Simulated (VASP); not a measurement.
# NbRu (P4/mmm) in VASP: a series of runs

NbRu is run at these levels: r2SCAN; tasks: single point.

Everything below comes from runs of VASP 6.6.1. Logs are shortened: lines on timing, memory, paths and dates and some standing lists are left out, and cuts for length are marked.

## (1) The cell of the first run

It takes space group P4/mmm (No. 123, tetragonal). The conventional cell has a = 3.343 Å, b = 3.343 Å, c = 3.184 Å, α = 90.00°, β = 90.00°, γ = 90.00°. Within 3.8 Å of Nb (site symmetry 4/mmm) lie 8 Ru at 2.85 Å and 6 Nb at 3.18 to 3.34 Å. Within 3.8 Å of Ru (site symmetry 4/mmm) lie 8 Nb at 2.85 Å and 6 Ru at 3.18 to 3.34 Å.

## (2) Single point, r2SCAN (strain +0.050 along x and y, +0.000 along z)

The input, POSCAR:

```
NbRu
1.0
    3.3432000000      0.0000000000      0.0000000000
    0.0000000000      3.3432000000      0.0000000000
    0.0000000000      0.0000000000      3.1840000000
Nb Ru
1 1
Direct
    0.0000000000      0.0000000000      0.0000000000
    0.5000000000      0.5000000000      0.5000000000
```

The input, INCAR.step1:

```
SYSTEM = NbRu
ALGO = Normal
EDIFF = 1E-4
ENCUT = 520
GGA = PE
ISMEAR = 0
LASPH = .True.
LCHARG = .False.
LREAL = .False.
LWAVE = .True.
NBANDS = 20
NELM = 100
PREC = Accurate
SIGMA = 0.15
```

The input, INCAR.step2:

```
SYSTEM = NbRu
ALGO = Normal
EDIFF = 1E-6
ENCUT = 520
ISIF = 2
ISMEAR = 0
ISTART = 1
LASPH = .True.
LCHARG = .False.
LMIXTAU = .True.
LREAL = .False.
LWAVE = .False.
METAGGA = R2SCAN
NBANDS = 20
NELM = 100
PREC = Accurate
SIGMA = 0.15
```

The input, KPOINTS:

```
k-points
0
Gamma
  16 16 16
  0 0 0
```

Potentials or basis: VASP PAW PBE potentials, release 64 (Nb_sv, Ru_pv).

Started as:

```sh
$ cat potpaw_PBE.64/Nb_sv/POTCAR potpaw_PBE.64/Ru_pv/POTCAR > POTCAR
$ cp INCAR.step1 INCAR
$ mpirun -np 1 vasp_std > vasp.out
$ cp INCAR.step2 INCAR
$ mpirun -np 1 vasp_std > vasp.out
```

OUTCAR:

```text
SYSTEM = NbRu
   EDIFF = 1E-6
   ENCUT = 520
   ISIF = 2
   ISMEAR = 0
   ISTART = 1
   LASPH = .True.
   LREAL = .False.
   METAGGA = R2SCAN
   NELM = 100
   PREC = Accurate

 ion  position               nearest neighbor table
   1  0.000  0.000  0.000-   2 2.85   2 2.85   2 2.85   2 2.85   2 2.85   2 2.85   2 2.85   2 2.85

   2  0.500  0.500  0.500-   1 2.85   1 2.85   1 2.85   1 2.85   1 2.85   1 2.85   1 2.85   1 2.85

  LATTYP: Found a simple tetragonal cell.
 ALAT       =     3.3432000000
 C/A-ratio  =     0.9523809524

  Lattice vectors:

 A1 = (   3.3432000000,   0.0000000000,   0.0000000000)
 A2 = (   0.0000000000,   3.3432000000,   0.0000000000)
 A3 = (   0.0000000000,   0.0000000000,   3.1840000000)

Analysis of symmetry for initial positions (statically):
=====================================================================
 Subroutine PRICEL returns:
 Original cell was already a primitive cell.

 Routine SETGRP: Setting up the symmetry group for a
 simple tetragonal supercell.

 Subroutine GETGRP returns: Found 16 space group operations
 (whereof 16 operations were pure point group operations)
 out of a pool of 16 trial point group operations.

The static configuration has the point symmetry D_4h.

Analysis of symmetry for dynamics (positions and initial velocities):
=====================================================================
 Subroutine PRICEL returns:
 Original cell was already a primitive cell.

 Routine SETGRP: Setting up the symmetry group for a
 simple tetragonal supercell.

 Subroutine GETGRP returns: Found 16 space group operations
 (whereof 16 operations were pure point group operations)
 out of a pool of 16 trial point group operations.

The dynamic configuration has the point symmetry D_4h.

 Subroutine INISYM returns: Found 16 space group operations
 (whereof 16 operations are pure point group operations),
 and found     1 'primitive' translations

----------------------------------------------------------------------------------------

                                     Primitive cell

  volume of cell :      35.5875

  direct lattice vectors                    reciprocal lattice vectors
     3.343200000  0.000000000  0.000000000     0.299114621  0.000000000  0.000000000
     0.000000000  3.343200000  0.000000000     0.000000000  0.299114621  0.000000000
     0.000000000  0.000000000  3.184000000     0.000000000  0.000000000  0.314070352

  length of vectors
     3.343200000  3.343200000  3.184000000     0.299114621  0.299114621  0.314070352

  position of ions in fractional coordinates (direct lattice)
     0.000000000  0.000000000  0.000000000
     0.500000000  0.500000000  0.500000000

  ion indices of the primitive-cell ions
   primitive index   ion index
                 1           1
                 2           2

----------------------------------------------------------------------------------------

 KPOINTS: k-points

Automatic generation of k-mesh.
 Grid dimensions read from file:
 generate k-points for:   16   16   16

 Generating k-lattice:

  Cartesian coordinates                     Fractional coordinates (reciprocal lattice)
     0.018694664  0.000000000  0.000000000     0.062500000  0.000000000  0.000000000
     0.000000000  0.018694664  0.000000000     0.000000000  0.062500000  0.000000000
     0.000000000  0.000000000  0.019629397     0.000000000  0.000000000  0.062500000

  Length of vectors
     0.018694664  0.018694664  0.019629397

  Shift w.r.t. Gamma in fractional coordinates (k-lattice)
     0.000000000  0.000000000  0.000000000

 Subroutine IBZKPT returns following result:
 ===========================================

 Found    405 irreducible k-points:

 Following reciprocal coordinates:
            Coordinates               Weight
  0.000000  0.000000  0.000000      1.000000
  0.062500  0.000000  0.000000      4.000000
  0.125000  0.000000  0.000000      4.000000
  0.187500  0.000000  0.000000      4.000000
  0.250000  0.000000  0.000000      4.000000
  0.312500  0.000000  0.000000      4.000000
[... 16 lines left out ...]
  0.437500  0.125000  0.000000      8.000000
  0.500000  0.125000  0.000000      4.000000
 [... further k-points ...]
   k-points           NKPTS =    405   k-points in BZ     NKDIM =    405   number of bands    NBANDS=     20
   number of dos      NEDOS =    301   number of ions     NIONS =      2
   total plane-waves  NPLWV =  18816
   dimension x,y,z NGX =    28 NGY =   28 NGZ =   24
   dimension x,y,z NGXF=    56 NGYF=   56 NGZF=   48
   ions per type =               1   1
   NGX,Y,Z   is equivalent  to a cutoff of  13.92, 13.92, 12.53 a.u.
   NGXF,Y,Z  is equivalent  to a cutoff of  27.85, 27.85, 25.06 a.u.
 SYSTEM =  NbRu
   PREC   = accura    normal or accurate (medium, high low for compatibility)
   ISTART =      1    job   : 0-new  1-cont  2-samecut
   ICHARG =      0    charge: 1-file 2-atom 10-const
   ISPIN  =      1    spin polarized calculation?
   LNONCOLLINEAR =      F non collinear calculations
   LSORBIT =      F    spin-orbit coupling
   LASPH  =      T    aspherical Exc in radial PAW
   ENCUT  =  520.0 eV  38.22 Ry    6.18 a.u.   6.22  6.22  5.92*2*pi/ulx,y,z
   NELM   =    100;   NELMIN=  2; NELMDL=  0     # of ELM steps
   EDIFF  = 0.1E-05   stopping-criterion for ELM
   LREAL  =      F    real-space projection
   EDIFFG = 0.1E-04   stopping-criterion for IOM
   NSW    =      0    number of steps for IOM
   IBRION =     -1    ionic relax: 0-MD 1-quasi-New 2-CG
   NFREE  =      0    steps in history (QN), initial steepest desc. (CG)
   ISIF   =      2    stress and relaxation
   ISYM   =      2    0-nonsym 1-usesym 2-fastsym
   POTIM  = 0.5000    time-step for ionic-motion
   TEBEG  =    0.0;   TEEND  =   0.0 temperature during run
   PSTRESS=    0.0 pullay stress
   NELECT =      27.0000    total number of electrons
   NUPDOWN=      -1.0000    fix difference up-down
   EMIN   =  10.00;   EMAX   =-10.00  energy-range for DOS
   EFERMI =   0.00;   METHOD = LEGACY
   ISMEAR =     0;   SIGMA  =   0.15  broadening in eV -4-tet -1-fermi 0-gaus
   EFERMI_NEDOS =   21; number of points for ismear=-14 and -15
   IALGO  =     38    algorithm
   IMIX   =      4    mixing-type and parameters
     AMIX     =   0.40;   BMIX     =  1.00
     AMIX_MAG =   1.60;   BMIX_MAG =  1.00
  volume/ion in A,a.u.               =      17.79       120.08
  Fermi-wavevector in a.u.,A,eV,Ry     =   1.493127  2.821601 30.333224  2.229429
  Thomas-Fermi vector in A             =   2.605567
   LORBIT       =      0    0 simple, 1 ext, 2 COOP (PROOUT), +10 PAW based schemes
   METAGGA = R2SCAN    functional components
   LHFCALC =     F    Hartree Fock is set to
   AEXX    =    0.0000 exact exchange contribution
   IVDW    =     0    specifies the selected vdW correction
   LEPSILON=     F    determine dielectric tensor
   LRPA    =     F    only Hartree local field effects (RPA)
 non-spin polarized calculation
 Gauss-broadening in eV      SIGMA  =   0.15
  energy-cutoff  :      520.00
  volume of cell :       35.59
 maximum number of plane-waves:       976
 NGX is ok and might be reduce to    28
   NGX = 13   NGY = 13   NGZ = 11

 number of electron      27.0000000 magnetization

 Free energy of the ion-electron system (eV)
  ---------------------------------------------------
  ext. energy  EPLUGINS =         0.00000000
  ---------------------------------------------------
  free energy    TOTEN  =       -50.40005944 eV

  energy without entropy =      -50.36208614  energy(sigma->0) =      -50.38107279

 E-fermi :  10.7838     XC(G=0): -13.6637

 val. band max:       10.7814018214   @ k =   0.5000   0.2500   0.3125
 cond. band min:      10.7838568557   @ k =   0.5000   0.1250   0.4375
 fundamental gap:      0.0024550343
 Fermi energy:        10.7838341844

 k-point     1 :       0.0000    0.0000    0.0000
  band No.  band energies     occupation
      1     -46.8734      2.00000
      2     -33.5164      2.00000
      3     -33.5164      2.00000
      4     -33.4798      2.00000
      5     -22.0346      2.00000
      6     -22.0346      2.00000
[... 12 lines left out ...]
     19      18.4154      0.00000
     20      18.4154      0.00000

 k-point     2 :       0.0625    0.0000    0.0000
  band No.  band energies     occupation
      1     -46.8728      2.00000
      2     -33.5185      2.00000
      3     -33.5160      2.00000
      4     -33.4795      2.00000
      5     -22.0442      2.00000
      6     -22.0345      2.00000
[... 12 lines left out ...]
     19      18.1599      0.00000
     20      18.7135      0.00000

 k-point     3 :       0.1250    0.0000    0.0000
  band No.  band energies     occupation
      1     -46.8712      2.00000
      2     -33.5243      2.00000
      3     -33.5150      2.00000
      4     -33.4786      2.00000
      5     -22.0716      2.00000
      6     -22.0341      2.00000
[... 12 lines left out ...]
     19      17.4960      0.00000
     20      19.4800      0.00000

 k-point     4 :       0.1875    0.0000    0.0000
  band No.  band energies     occupation
      1     -46.8688      2.00000
      2     -33.5331      2.00000
      3     -33.5135      2.00000
      4     -33.4773      2.00000
      5     -22.1125      2.00000
      6     -22.0337      2.00000
[... 12 lines left out ...]
     19      16.6288      0.00000
     20      19.3609      0.00000

 k-point     5 :       0.2500    0.0000    0.0000
  band No.  band energies     occupation
      1     -46.8660      2.00000
      2     -33.5434      2.00000
      3     -33.5118      2.00000
      4     -33.4758      2.00000
      5     -22.1603      2.00000
      6     -22.0331      2.00000
[... 12 lines left out ...]
     19      15.7469      0.00000
     20      19.3567      0.00000

 k-point     6 :       0.3125    0.0000    0.0000
  band No.  band energies     occupation
      1     -46.8632      2.00000
      2     -33.5537      2.00000
      3     -33.5100      2.00000
      4     -33.4742      2.00000
      5     -22.2077      2.00000
      6     -22.0325      2.00000
[... 12 lines left out ...]
     19      15.0127      0.00000
     20      19.3564      0.00000

 k-point     7 :       0.3750    0.0000    0.0000
  band No.  band energies     occupation
      1     -46.8608      2.00000
      2     -33.5623      2.00000
      3     -33.5085      2.00000
      4     -33.4729      2.00000
      5     -22.2476      2.00000
      6     -22.0321      2.00000
[... 12 lines left out ...]
     19      14.5465      0.00000
     20      19.3564      0.00000
[... 277 lines left out ...]
 k-point    20 :       0.2500    0.1250    0.0000
  band No.  band energies     occupation
      1     -46.8636      2.00000
      2     -33.5437      2.00000
      3     -33.5206      2.00000
      4     -33.4748      2.00000
      5     -22.1567      2.00000
      6     -22.0651      2.00000
[... 12 lines left out ...]
     19      16.3630      0.00000
     20      19.3564      0.00000

 k-point    21 :       0.3125    0.1250    0.0000
  band No.  band energies     occupation
      1     -46.8607      2.00000
      2     -33.5543      2.00000
      3     -33.5195      2.00000
      4     -33.4733      2.00000
      5     -22.2022      2.00000
      6     -22.0634      2.00000
[... 12 lines left out ...]
     19      15.4801      0.00000
     20      19.3784      0.00000

 k-point    22 :       0.3750    0.1250    0.0000
  band No.  band energies     occupation
      1     -46.8582      2.00000
      2     -33.5633      2.00000
      3     -33.5185      2.00000
      4     -33.4720      2.00000
      5     -22.2406      2.00000
      6     -22.0619      2.00000
[... 12 lines left out ...]
     19      14.8102      0.00000
     20      19.3564      0.00000

 k-point    23 :       0.4375    0.1250    0.0000
  band No.  band energies     occupation
      1     -46.8565      2.00000
      2     -33.5693      2.00000
      3     -33.5179      2.00000
      4     -33.4712      2.00000
      5     -22.2661      2.00000
      6     -22.0609      2.00000
[... 12 lines left out ...]
     19      14.4312      0.00000
     20      19.3564      0.00000

 k-point    24 :       0.5000    0.1250    0.0000
  band No.  band energies     occupation
      1     -46.8559      2.00000
      2     -33.5714      2.00000
      3     -33.5177      2.00000
      4     -33.4709      2.00000
      5     -22.2750      2.00000
      6     -22.0606      2.00000
[... 12 lines left out ...]
     19      14.3175      0.00000
     20      19.3564      0.00000

 [... further k-points ...]

------------------------ aborting loop because EDIFF is reached ----------------------------------------

  FORCE on cell =-STRESS in cart. coord.  units (eV):
  Direction    XX          YY          ZZ          XY          YZ          ZX
  --------------------------------------------------------------------------------------
  -------------------------------------------------------------------------------------
  Total       -4.9765552     -4.9765552     -5.2829195      0.0000000      0.0000000     -0.0000000
  in kB     -224.0482892   -224.0482892   -237.8410420      0.0000000      0.0000000     -0.0000000
  external PRESSURE =    -228.6458735 kB  Pullay stress =       0.0000000 kB

 VOLUME and BASIS-vectors are now :
 -----------------------------------------------------------------------------
  energy-cutoff  :      520.00
  volume of cell :       35.59
      direct lattice vectors                 reciprocal lattice vectors
     3.343200000  0.000000000  0.000000000     0.299114621  0.000000000  0.000000000
     0.000000000  3.343200000  0.000000000     0.000000000  0.299114621  0.000000000
     0.000000000  0.000000000  3.184000000     0.000000000  0.000000000  0.314070352

 POSITION                                       TOTAL-FORCE (eV/Angst)
 -----------------------------------------------------------------------------------
      0.00000      0.00000      0.00000         0.000000      0.000000      0.000000
      1.67160      1.67160      1.59200         0.000000      0.000000      0.000000
 -----------------------------------------------------------------------------------
    total drift:                                0.000000      0.000000      0.000000

  FREE ENERGIE OF THE ION-ELECTRON SYSTEM (eV)
  ---------------------------------------------------
  free  energy   TOTEN  =       -50.4000594412 eV

  energy  without entropy=      -50.3620861410  energy(sigma->0) =      -50.38107279
```

Run time: 5.7 min. Hardware: 1 thread of Intel Xeon 6975P-C (Granite Rapids), shared host; peak memory 0.39 GiB.

What came out:

- Free energy: -50.4001 eV
- Pressure: -22.9 GPa
- Band gap on the k mesh: zero (an odd number of electrons rules out a gap without spin polarisation)

Levels at points of the mesh, in eV from the Fermi level:
| k point | band 10 | band 11 | band 12 | band 13 | band 14 | band 15 | band 16 | band 17 |
| --- | --- | --- | --- | --- | --- | --- | --- | --- |
| (0.00, 0.00, 0.00) | -5.06 | -2.37 | -1.95 | -1.95 | 0.54 | 1.15 | 3.04 | 3.04 |
| (0.50, 0.00, 0.00) | -3.30 | -2.15 | -2.06 | -1.88 | -1.15 | -0.29 | 0.23 | 0.64 |
| (0.50, 0.50, 0.00) | -3.25 | -3.25 | -0.30 | -0.21 | 0.53 | 0.53 | 0.79 | 2.79 |
| (0.00, 0.00, 0.50) | -3.17 | -2.23 | -2.23 | -1.78 | -1.34 | -0.38 | -0.38 | 1.38 |
| (0.50, 0.00, 0.50) | -3.74 | -3.73 | -0.22 | 0.46 | 0.87 | 0.91 | 1.44 | 3.12 |
| (0.50, 0.50, 0.50) | -3.22 | -2.74 | -2.74 | -2.50 | -0.21 | 0.03 | 2.96 | 3.23 |

Caveat: the cell differs from its parent crystal (strain +0.050 along x and y, +0.000 along z); the cell stands under tension; the PAW data sets were made with another functional, which shifts forces and pressure a little.

## (3) Single point, r2SCAN (strain +0.025 along x and y, +0.050 along z)

The input, POSCAR:

```
NbRu
1.0
    3.2636000000      0.0000000000      0.0000000000
    0.0000000000      3.2636000000      0.0000000000
    0.0000000000      0.0000000000      3.3432000000
Nb Ru
1 1
Direct
    0.0000000000      0.0000000000      0.0000000000
    0.5000000000      0.5000000000      0.5000000000
```

The input, INCAR.step1:

```
SYSTEM = NbRu
  PREC = Accurate
  ENCUT = 520
  ISMEAR = 0
  SIGMA = 0.15
  LREAL = .False.
  LASPH = .True.
  NELM = 100
  NBANDS = 20
  GGA = PE
  ALGO = Normal
  EDIFF = 1E-4
  LWAVE = .True.
  LCHARG = .False.
```

The input, INCAR.step2:

```
SYSTEM = NbRu
  PREC = Accurate
  ENCUT = 520
  EDIFF = 1E-7
  ISMEAR = 0
  SIGMA = 0.15
  LREAL = .False.
  LASPH = .True.
  NELM = 100
  ALGO = Normal
  ISIF = 2
  LWAVE = .False.
  LCHARG = .False.
  METAGGA = R2SCAN
  LMIXTAU = .True.
  NBANDS = 20
  ISTART = 1
```

The input, KPOINTS:

```
regular mesh
0
Gamma
  16 16 16
  0 0 0
```

Potentials or basis: VASP PAW PBE potentials, release 64 (Nb_sv, Ru_pv).

Started as:

```sh
$ cat potpaw_PBE.64/Nb_sv/POTCAR potpaw_PBE.64/Ru_pv/POTCAR > POTCAR
$ cp INCAR.step1 INCAR
$ mpirun -np 1 vasp_std > vasp.out
$ cp INCAR.step2 INCAR
$ mpirun -np 1 vasp_std > vasp.out
```

Run time: 4.7 min. Hardware: 1 thread of Intel Xeon 6975P-C (Granite Rapids), shared host; peak memory 0.38 GiB.

The run converged. Its results:

* Free energy: -50.3911 eV
* Pressure: -23.1 GPa
* Band gap on the k mesh: zero (an odd number of electrons rules out a gap without spin polarisation)

Stress tensor (GPa, compression positive):
```
-24.28   0.00   0.00
  0.00 -24.28   0.00
  0.00   0.00 -20.59
```

Levels at points of the mesh, in eV from the Fermi level:
| k point | band 9 | band 10 | band 11 | band 12 | band 13 | band 14 | band 15 | band 16 | band 17 | band 18 |
| --- | --- | --- | --- | --- | --- | --- | --- | --- | --- | --- |
| (0.00, 0.00, 0.00) | -5.16 | -5.13 | -2.21 | -2.21 | -2.03 | 0.67 | 0.96 | 2.99 | 3.01 | 3.01 |
| (0.50, 0.00, 0.00) | -4.03 | -3.28 | -2.23 | -2.12 | -1.96 | -1.30 | -0.37 | -0.12 | 0.95 | 1.55 |
| (0.50, 0.50, 0.00) | -5.23 | -3.78 | -3.78 | -0.14 | 0.26 | 0.83 | 0.83 | 1.43 | 3.03 | 3.29 |
| (0.00, 0.00, 0.50) | -4.15 | -3.35 | -2.09 | -2.07 | -2.07 | -1.24 | -0.08 | -0.08 | 0.60 | 1.69 |
| (0.50, 0.00, 0.50) | -5.21 | -3.56 | -3.54 | -0.30 | 0.06 | 0.64 | 0.68 | 1.09 | 2.90 | 3.25 |
| (0.50, 0.50, 0.50) | -3.36 | -3.36 | -2.76 | -2.67 | -2.67 | -0.20 | -0.08 | 2.98 | 3.13 | 6.74 |

Caveat: the cell differs from its parent crystal (strain +0.025 along x and y, +0.050 along z); the cell stands under tension; the PAW data sets were made with another functional, which shifts forces and pressure a little.

[end of part 1 of 2]
